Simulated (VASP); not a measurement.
A run of VASP 6.6.1 is set up as follows.

INCAR

```
  PREC = Accurate
  ENCUT = 520
  EDIFF = 1E-6
  ISMEAR = 0
  SIGMA = 0.1
  LREAL = F
  LASPH = T
  NELM = 60
  ALGO = Fast
  ISIF = 2
  LWAVE = F
  LCHARG = T
  GGA = PE
  LELF = T
  LVHAR = T
  NBANDS = 58
```

The input KPOINTS:

```
Automatic mesh
0
Gamma
  3 3 2
```

Contents of POSCAR:

```
Sr4In2Pt3
1.0
    5.1340080000      2.9950050000      0.0000000000
    5.1340080000     -2.9950050000      0.0000000000
    1.8917630000      0.0000000000     -8.0846330000
Pt In Sr
3 2 4
Direct
    0.2693199535      1.0028382615      0.9989118863
    0.7325177299      0.0035863925     -0.0051763636
    1.0011689945      0.6153753147      0.5003055797
    0.1395129116      0.8709197039      0.7347362583
    0.8609462266      0.1193705030      0.2620608752
    0.5130137379      0.2012863785      0.6437447439
    0.7893721825      0.5118357510      0.8580372170
    0.4929375157      0.7870181600      0.3506730609
    0.2088967079      0.4901353035      0.1444658032
```

Potentials or basis: VASP PAW PBE potentials, release 64 (Pt, In_d, Sr_sv).

Launch:

```bash
$ cat potpaw_PBE.64/Pt/POTCAR potpaw_PBE.64/In_d/POTCAR potpaw_PBE.64/Sr_sv/POTCAR > POTCAR
$ mpirun -np 1 vasp_std > vasp.out
```

Task: Estimate the pressure.

Result: 0.4 GPa.

Task: What does it give for the largest force?

Result: 0.592 eV/Å.

Task: Estimate the band gap on the k mesh.

Result: None (metal or under the smearing width).

Forces in eV/Å, atoms in the order of the input:
```
Pt  -0.036  0.038  0.032
Pt  -0.051  0.006 -0.019
Pt   0.512 -0.296  0.007
In  -0.113  0.059  0.006
In  -0.050  0.030  0.001
Sr  -0.097  0.036  0.015
Sr  -0.044  0.008 -0.022
Sr  -0.052  0.079  0.001
Sr  -0.070  0.041 -0.021
```

Caveat: the k mesh is coarse (spacing up to 0.41 Å⁻¹), so the values aren't converged. The run has no spin-orbit coupling, so splittings on Pt are missing.

Timing: the PBE single point behind this (9 atoms in its input) took 5.3 min (wall time) on one MPI rank of AMD EPYC 9R14 (Zen 4). The host was shared with other jobs.
